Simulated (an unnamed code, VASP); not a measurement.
# AlN: VASP beside the unnamed code, part 2 of 2

Aim: how closely do two programs agree when they are given the same cell, functional and k mesh? The structure shown comes from an earlier run, which isn't shown and may have moved the atoms alone.

VASP 6.6.1 and the unnamed code.

So far: The starting structure; the unnamed code: elastic constants, LDA.

## (3) VASP: elastic constants, LDA

Level of this step: LDA; plane waves and PAW (Al, N) (VASP).

The same cell, functional (in two slightly different forms), mesh and smearing now go to VASP, with its own data sets.

Lines of VASP's logs that name or quote its potential files are left out.

INCAR

```
SYSTEM = AlN
PREC = Accurate
ENCUT = 600
EDIFF = 1E-08
NELM = 120
ISMEAR = 0
SIGMA = 0.02
LREAL = .FALSE.
ALGO = Normal
GGA = PW92
NBANDS = 14
LORBIT = 11
LWAVE = .FALSE.
LCHARG = .FALSE.
ISIF = 3
IBRION = 6
NFREE = 2
POTIM = 0.015
NSW = 1
LASPH = .TRUE.
GGA_COMPAT = .FALSE.
EFERMI = MIDGAP
KPAR = 2
```

POSCAR

```
AlN
1.0
    3.0887596164      0.0000000000      0.0000000000
   -1.5443798082      2.6749442940      0.0000000000
    0.0000000000      0.0000000000      4.9432151443
Al N
2 2
Direct
    0.6666666666      0.3333333332      0.0000069925
    0.3333333332      0.6666666666      0.5000069925
    0.6666666666      0.3333333332      0.3819930075
    0.3333333332      0.6666666666      0.8819930075
```

KPOINTS

```
Automatic mesh
0
Gamma
9 9 4
0 0 0
```

The projector-augmented-wave data sets are Al and N (LDA family, release 64).

Started as:

```console
$ mpirun -np 2 vasp_std
```

Numbers of over 12 decimals in the logs are rounded to 6 here.

The program printed:

```text
[banner, memory and clock lines left out]
running    2 mpi-ranks, on    1 nodes
 distrk:  each k-point on    1 cores,    2 groups
 distr:  one band on    1 cores,    1 groups

 POSCAR found type information on POSCAR AlN
 POSCAR found :  2 types and       4 ions
|                                                                             |
|               ----> ADVICE to this user running VASP <----                  |
|                                                                             |
|     You enforced a specific xc type in the INCAR file but a different       |
|     [... a line on the potential file left out ...]
|     I HOPE YOU KNOW WHAT YOU ARE DOING!                                     |
|                                                                             |

 LDA part: xc-table for (Slater(with rela. corr.)+PW92), standard interpolation
 POSCAR, INCAR and KPOINTS ok, starting setup
 FFT: planning ... GRIDC
 FFT: planning ... GRID_SOFT
 FFT: planning ... GRID
 WAVECAR not read
 entering main loop
       N       E                     dE             d eps       ncg     rms          rms(c)
DAV:   1     0.468123924337E+02    0.46812E+02   -0.81906E+03  1008   0.115E+03
DAV:   2    -0.341971342971E+02   -0.81010E+02   -0.72833E+02  1372   0.204E+02
DAV:   3    -0.380110676443E+02   -0.38139E+01   -0.37933E+01  1338   0.460E+01
DAV:   4    -0.380344751105E+02   -0.23407E-01   -0.23405E-01  1164   0.431E+00
DAV:   5    -0.380347091901E+02   -0.23408E-03   -0.23407E-03  1314   0.429E-01    0.124E+01
DAV:   6    -0.329694062698E+02    0.50653E+01   -0.14219E+01  1140   0.277E+01    0.443E+00
DAV:   7    -0.329225263492E+02    0.46880E-01   -0.68106E-01  1218   0.550E+00    0.280E+00
DAV:   8    -0.328671198414E+02    0.55407E-01   -0.79840E-02  1152   0.255E+00    0.384E-01
DAV:   9    -0.328625804272E+02    0.45394E-02   -0.10682E-02  1362   0.739E-01    0.214E-01
DAV:  10    -0.328627651320E+02   -0.18470E-03   -0.96846E-04  1128   0.203E-01    0.102E-01
DAV:  11    -0.328627103137E+02    0.54818E-04   -0.12408E-04  1272   0.875E-02    0.198E-02
DAV:  12    -0.328627098756E+02    0.43814E-06   -0.23066E-06  1236   0.128E-02    0.498E-03
DAV:  13    -0.328627096617E+02    0.21394E-06   -0.11037E-06  1290   0.784E-03    0.930E-04
DAV:  14    -0.328627096634E+02   -0.17485E-08   -0.21111E-08  1162   0.124E-03
   1 F= -.32862710E+02 E0= -.32862710E+02  d E =0.000000E+00
[... from here on, the cycles between the ionic steps are left out ...]
   2 F= -.32850740E+02 E0= -.32850740E+02  d E =0.000000E+00
   3 F= -.32847215E+02 E0= -.32847215E+02  d E =0.000000E+00
  13 F= -.32858933E+02 E0= -.32858933E+02  d E =0.000000E+00
  14 F= -.32860849E+02 E0= -.32860849E+02  d E =0.000000E+00
  15 F= -.32860849E+02 E0= -.32860849E+02  d E =0.000000E+00
  16 F= -.32860193E+02 E0= -.32860193E+02  d E =0.000000E+00
  17 F= -.32860295E+02 E0= -.32860295E+02  d E =0.000000E+00
  18 F= -.32860841E+02 E0= -.32860841E+02  d E =0.000000E+00
  19 F= -.32860841E+02 E0= -.32860841E+02  d E =0.000000E+00
  20 F= -.32860449E+02 E0= -.32860449E+02  d E =0.000000E+00
 Finite differences progress:
  Degree of freedom:  10/ 10
  Displacement:        1/  2
  Total:              19/ 20
 bond charge predicted
       N       E                     dE             d eps       ncg     rms          rms(c)
DAV:   1    -0.328633781896E+02   -0.29290E-02   -0.32670E+00  1204   0.141E+01    0.317E-01
DAV:   2    -0.328612938120E+02    0.20844E-02   -0.22433E-02  1588   0.133E+00    0.143E-01
DAV:   3    -0.328603510168E+02    0.94280E-03   -0.22420E-03  1450   0.459E-01    0.382E-02
DAV:   4    -0.328603673638E+02   -0.16347E-04   -0.46944E-04  1480   0.160E-01    0.230E-02
DAV:   5    -0.328603623338E+02    0.50300E-05   -0.58504E-06  1600   0.237E-02    0.104E-02
DAV:   6    -0.328603615513E+02    0.78250E-06   -0.14737E-06  1392   0.106E-02    0.236E-03
DAV:   7    -0.328603615371E+02    0.14197E-07   -0.14311E-07  1504   0.371E-03    0.106E-03
DAV:   8    -0.328603615355E+02    0.16222E-08   -0.17799E-08  1258   0.140E-03
  21 F= -.32860362E+02 E0= -.32860362E+02  d E =0.000000E+00
 Finite differences progress:
  Degree of freedom:  10/ 10
  Displacement:        2/  2
  Total:              20/ 20
```

From OUTCAR (step 3):

```text
ion  position               nearest neighbor table
   1  0.667  0.333  0.000-   4 1.88   4 1.88   4 1.88   3 1.89   2 3.05   2 3.05   2 3.05   2 3.05
                             2 3.05   2 3.05
   2  0.333  0.667  0.500-   3 1.88   3 1.88   3 1.88   4 1.89   1 3.05   1 3.05   1 3.05   1 3.05
                             1 3.05   1 3.05
   3  0.667  0.333  0.382-   2 1.88   2 1.88   2 1.88   1 1.89
   4  0.333  0.667  0.882-   1 1.88   1 1.88   1 1.88   2 1.89

  LATTYP: Found a hexagonal cell.
 ALAT       =     3.0887596164
 C/A-ratio  =     1.6003884271

 Subroutine GETGRP returns: Found 12 space group operations
 (whereof  6 operations were pure point group operations)

The static configuration has the point symmetry C_3v.
 The point group associated with its full space group is C_6v.

 Found     36 irreducible k-points:

   k-points           NKPTS =     36   k-points in BZ     NKDIM =     36   number of bands    NBANDS=     14

   dimension x,y,z NGX =    28 NGY =   28 NGZ =   40
   dimension x,y,z NGXF=    56 NGYF=   56 NGZF=   80

   ENCUT  =  600.0 eV  44.10 Ry    6.64 a.u.   6.17  6.17  9.87*2*pi/ulx,y,z

   NELECT =      16.0000    total number of electrons

 k-points in reciprocal lattice and weights: Automatic mesh
   0.00000000  0.00000000  0.00000000       0.003
   0.11111111  0.00000000  0.00000000       0.019
   0.22222222 -0.00000000  0.00000000       0.019
   0.33333333  0.00000000  0.00000000       0.019
   0.44444444 -0.00000000  0.00000000       0.019
   0.11111111  0.11111111  0.00000000       0.019
   0.22222222  0.11111111  0.00000000       0.037
   0.33333333  0.11111111  0.00000000       0.037
   0.44444444  0.11111111  0.00000000       0.019
[...]
0.33333333  0.22222222  0.50000000       0.037
   0.33333333  0.33333333  0.50000000       0.006

 average (electrostatic) potential at core
       1 -69.6352       2 -69.6828       3 -59.6573       4 -59.6629

 E-fermi :   8.3146

 k-point     1 :       0.0000    0.0000    0.0000
  band No.  band energies     occupation
    ...
      4       5.2348      2.00000
      5       5.2348      2.00000
      6       5.8966      2.00000
      7       5.8966      2.00000
      8       6.0900      2.00000
      9      10.5392      0.00000
     10      12.8436      0.00000
     11      16.7524      0.00000
     12      17.2197      0.00000
     13      17.2197      0.00000
    ...

 k-point     2 :       0.1111    0.0000    0.0000
  band No.  band energies     occupation
    ...
      4       4.5151      2.00000
      5       5.0303      2.00000
      6       5.2255      2.00000
      7       5.8703      2.00000
      8       6.0191      2.00000
      9      11.2027      0.00000
     10      13.4457      0.00000
     11      16.0605      0.00000
     12      16.3025      0.00000
     13      17.6764      0.00000
    ...

 k-point     3 :       0.2222   -0.0000    0.0000
  band No.  band energies     occupation
    ...
      4       2.9816      2.00000
      5       3.9562      2.00000
      6       4.6123      2.00000
      7       5.7394      2.00000
      8       5.7520      2.00000
      9      12.2507      0.00000
     10      13.9015      0.00000
     11      14.4429      0.00000
     12      15.9856      0.00000
     13      17.8985      0.00000
    ...

[...]
...
      4       3.6651      2.00000
      5       3.9093      2.00000
      6       4.9743      2.00000
      7       5.6299      2.00000
      8       5.8511      2.00000
      9      12.0806      0.00000
     10      14.2584      0.00000
     11      15.0464      0.00000
     12      15.2748      0.00000
     13      17.8400      0.00000
    ...

  Total       -0.0030476     -0.0030476      0.2891386      0.0000000      0.0000000      0.0000000
  in kB       -0.1195515     -0.1195515     11.3424852      0.0000000      0.0000000      0.0000000
  external PRESSURE =       3.7011274 kB  Pullay stress =       0.0000000 kB

  energy-cutoff  :      600.00
  volume of cell :       40.84
      direct lattice vectors                 reciprocal lattice vectors
     3.088759616  0.000000000  0.000000000     0.323754557  0.186919780  0.000000000
    -1.544379808  2.674944294  0.000000000     0.000000000  0.373839561  0.000000000
     0.000000000  0.000000000  4.943215144     0.000000000  0.000000000  0.202297487

 POSITION                                       TOTAL-FORCE (eV/Angst)
 -----------------------------------------------------------------------------------
      1.54438      0.89165      0.00003         0.000000      0.000000     -0.108978
     -0.00000      1.78330      2.47164         0.000000     -0.000000     -0.099279
      1.54438      0.89165      1.87327        -0.000000      0.000000      0.315861
     -0.00000      1.78330      4.35988        -0.000000      0.000000     -0.107604
 -----------------------------------------------------------------------------------
    total drift:                                0.000000      0.000000     -0.000682

  FREE ENERGIE OF THE ION-ELECTRON SYSTEM (eV)
  ---------------------------------------------------
  free  energy   TOTEN  =       -32.8603615355 eV

  energy  without entropy=      -32.8603615355  energy(sigma->0) =      -32.86036154

  SYMMETRIZED ELASTIC MODULI (kBar)
 Direction    XX          YY          ZZ          XY          YZ          ZX
 --------------------------------------------------------------------------------
 XX        4783.1143   1081.0034    672.2637      0.0000      0.0000      0.0000
 YY        1081.0034   4783.1143    672.2637      0.0000     -0.0000      0.0000
 ZZ         672.2637    672.2637   4746.5069      0.0000     -0.0000     -0.0000
 XY           0.0000      0.0000      0.0000   1851.0554      0.0000      0.0000
 YZ          -0.0000      0.0000     -0.0000     -0.0000   1317.9033      0.0000
 ZX           0.0000      0.0000     -0.0000     -0.0000      0.0000   1317.9032
 --------------------------------------------------------------------------------

 Eigenvectors and eigenvalues of the dynamical matrix
 ----------------------------------------------------

   1 f  =   21.991457 THz   138.176399 2PiTHz  733.556040 cm-1    90.949317 meV
             X         Y         Z           dx          dy          dz
      1.544380  0.891648  0.000035    -0.000000    0.000000    0.009322
     -0.000000  1.783296  2.471642    -0.000000    0.000000   -0.009322
      1.544380  0.891648  1.888274     0.000000   -0.000000   -0.707045
     -0.000000  1.783296  4.359881     0.000000   -0.000000    0.707045

   2 f  =   20.512352 THz   128.882907 2PiTHz  684.218406 cm-1    84.832232 meV
             X         Y         Z           dx          dy          dz
      1.544380  0.891648  0.000035     0.000001   -0.413284   -0.000000
     -0.000000  1.783296  2.471642     0.000001   -0.413284   -0.000000
      1.544380  0.891648  1.888274    -0.000001    0.573756   -0.000000
     -0.000000  1.783296  4.359881    -0.000001    0.573756    0.000000

   3 f  =   20.512352 THz   128.882907 2PiTHz  684.218406 cm-1    84.832232 meV
             X         Y         Z           dx          dy          dz
      1.544380  0.891648  0.000035     0.413284    0.000001   -0.000000
     -0.000000  1.783296  2.471642     0.413284    0.000001   -0.000000
      1.544380  0.891648  1.888274    -0.573756   -0.000001    0.000000
     -0.000000  1.783296  4.359881    -0.573756   -0.000001    0.000000

   4 f  =   20.193984 THz   126.882542 2PiTHz  673.598792 cm-1    83.515569 meV
             X         Y         Z           dx          dy          dz
      1.544380  0.891648  0.000035     0.000006    0.382865    0.000000
     -0.000000  1.783296  2.471642    -0.000006   -0.382865    0.000000
      1.544380  0.891648  1.888274     0.000009    0.594486   -0.000000
     -0.000000  1.783296  4.359881    -0.000009   -0.594486   -0.000000

   5 f  =   20.193984 THz   126.882542 2PiTHz  673.598792 cm-1    83.515569 meV
             X         Y         Z           dx          dy          dz
      1.544380  0.891648  0.000035     0.382865   -0.000006   -0.000000
     -0.000000  1.783296  2.471642    -0.382865    0.000006   -0.000000
      1.544380  0.891648  1.888274     0.594486   -0.000009    0.000000
     -0.000000  1.783296  4.359881    -0.594486    0.000009    0.000000

   6 f  =   18.773948 THz   117.960194 2PiTHz  626.231499 cm-1    77.642775 meV
             X         Y         Z           dx          dy          dz
      1.544380  0.891648  0.000035     0.000000   -0.000000    0.413306
     -0.000000  1.783296  2.471642    -0.000000    0.000000    0.413306
      1.544380  0.891648  1.888274     0.000000   -0.000000   -0.573741
     -0.000000  1.783296  4.359881    -0.000000    0.000000   -0.573741

   7 f  =   16.638512 THz   104.542852 2PiTHz  555.001007 cm-1    68.811324 meV
             X         Y         Z           dx          dy          dz
      1.544380  0.891648  0.000035     0.000000    0.000000   -0.707045
     -0.000000  1.783296  2.471642     0.000000   -0.000000    0.707045
      1.544380  0.891648  1.888274    -0.000000    0.000000   -0.009322
     -0.000000  1.783296  4.359881    -0.000000   -0.000000    0.009322

   8 f  =    7.184071 THz    45.138851 2PiTHz  239.634825 cm-1    29.710918 meV
             X         Y         Z           dx          dy          dz
      1.544380  0.891648  0.000035    -0.000054    0.594486    0.000000
     -0.000000  1.783296  2.471642     0.000054   -0.594486    0.000000
      1.544380  0.891648  1.888274     0.000035   -0.382865   -0.000000
     -0.000000  1.783296  4.359881    -0.000035    0.382865    0.000000

   9 f  =    7.184071 THz    45.138851 2PiTHz  239.634825 cm-1    29.710918 meV
             X         Y         Z           dx          dy          dz
      1.544380  0.891648  0.000035    -0.594486   -0.000054   -0.000000
     -0.000000  1.783296  2.471642     0.594486    0.000054   -0.000000
      1.544380  0.891648  1.888274     0.382865    0.000035   -0.000000
     -0.000000  1.783296  4.359881    -0.382865   -0.000035   -0.000000

  10 f/i=    0.000113 THz     0.000712 2PiTHz    0.003778 cm-1     0.000468 meV
             X         Y         Z           dx          dy          dz
      1.544380  0.891648  0.000035     0.000000    0.000000    0.573741
     -0.000000  1.783296  2.471642     0.000000    0.000000    0.573741
      1.544380  0.891648  1.888274     0.000000    0.000000    0.413306
     -0.000000  1.783296  4.359881     0.000000    0.000000    0.413306

  11 f/i=    0.000646 THz     0.004056 2PiTHz    0.021534 cm-1     0.002670 meV
             X         Y         Z           dx          dy          dz
      1.544380  0.891648  0.000035     0.060535    0.570554   -0.000000
     -0.000000  1.783296  2.471642     0.060535    0.570554   -0.000000
      1.544380  0.891648  1.888274     0.043604    0.410978   -0.000000
     -0.000000  1.783296  4.359881     0.043604    0.410978   -0.000000

  12 f/i=    0.000646 THz     0.004056 2PiTHz    0.021534 cm-1     0.002670 meV
             X         Y         Z           dx          dy          dz
      1.544380  0.891648  0.000035    -0.570554    0.060535    0.000000
     -0.000000  1.783296  2.471642    -0.570554    0.060535    0.000000
      1.544380  0.891648  1.888274    -0.410978    0.043604    0.000000
     -0.000000  1.783296  4.359881    -0.410978    0.043604    0.000000

 ELASTIC MODULI CONTR FROM IONIC RELAXATION (kBar)
 Direction    XX          YY          ZZ          XY          YZ          ZX
 --------------------------------------------------------------------------------
 XX        -796.6770    378.2269    464.1256     -0.0000      0.0000      0.0000
 YY         378.2269   -796.6770    464.1256      0.0000     -0.0000     -0.0000
 ZZ         464.1256    464.1256  -1029.5734     -0.0000      0.0000      0.0000
 XY          -0.0000      0.0000     -0.0000   -587.4519      0.0000      0.0000
 YZ          -0.0000      0.0000      0.0000      0.0000   -161.6786      0.0000
 ZX           0.0000     -0.0000      0.0000      0.0000      0.0000   -161.6786
 --------------------------------------------------------------------------------

 TOTAL ELASTIC MODULI (kBar)
 Direction    XX          YY          ZZ          XY          YZ          ZX
 --------------------------------------------------------------------------------
 XX        3986.4373   1459.2303   1136.3893     -0.0000      0.0000      0.0000
 YY        1459.2303   3986.4373   1136.3893      0.0000     -0.0000     -0.0000
 ZZ        1136.3893   1136.3893   3716.9334     -0.0000      0.0000      0.0000
 XY          -0.0000      0.0000     -0.0000   1263.6035      0.0000      0.0000
 YZ          -0.0000      0.0000      0.0000      0.0000   1156.2247      0.0000
 ZX           0.0000     -0.0000      0.0000      0.0000      0.0000   1156.2247
 --------------------------------------------------------------------------------

 total charge
# of ion       s       p       d       tot
------------------------------------------
    1        0.378   0.463   0.000   0.841
    2        0.378   0.463   0.000   0.841
    3        1.209   2.627   0.000   3.835
    4        1.209   2.627   0.000   3.835
--------------------------------------------------
tot          3.174   6.179   0.000   9.354

[... 1 further part left out ...]
```

Levels, forces or a CONTCAR printed for this step are those of its last displaced cell, not of the structure at rest.

## (4) Comparison

Known differences besides the potentials themselves: the cutoff is 420 eV in the unnamed code and 600 eV in VASP; VASP's log shows a relativistic correction to its local exchange, the unnamed code's none; VASP takes each elastic constant from one size of strain, the unnamed code from those that its log lists. Total energies have different zeros and are not compared.

The two programs side by side:

| quantity | unnamed code | VASP | difference |
| --- | --- | --- | --- |
| C11 (GPa) | 395.8 | 398.6 | -0.72 % |
| C22 (GPa) | 395.8 | 398.6 | -0.72 % |
| C33 (GPa) | 368.9 | 371.7 | -0.76 % |
| C12 (GPa) | 143.6 | 145.9 | -1.61 % |
| C13 (GPa) | 112.1 | 113.6 | -1.32 % |
| C23 (GPa) | 112.1 | 113.6 | -1.32 % |
| C44 (GPa) | 115.6 | 115.6 | +0.00 % |
| C55 (GPa) | 115.6 | 115.6 | +0.00 % |
| C66 (GPa) | 126.1 | 126.4 | -0.20 % |

## (5) Results

```json
{
  "difference in C12 (elastic constants, LDA)": "-1.6 %"
}
```

What this shows: The difference in C12 is -1.6 % (elastic constants, LDA), within the 5 % picked in this series as the mark of a large difference. Such differences can come from data sets, numerical settings and the points named under the comparisons, not from the functional's error against experiment.

[Lines on the potential files, build, host, timing and source positions are cut from VASP's logs without a mark.]

[Logs are printed without paths, hosts, clocks, repeated set-up lines and the standing remarks that a program may print on its own settings, such as how far it seeks lower states.]

[Hosts, paths, dates, database ids (printed as entryN), source tags and the programs' standing remarks are cut or masked in the printed files.]

[VASP runs that did not converge can be left out without a line of their own.]
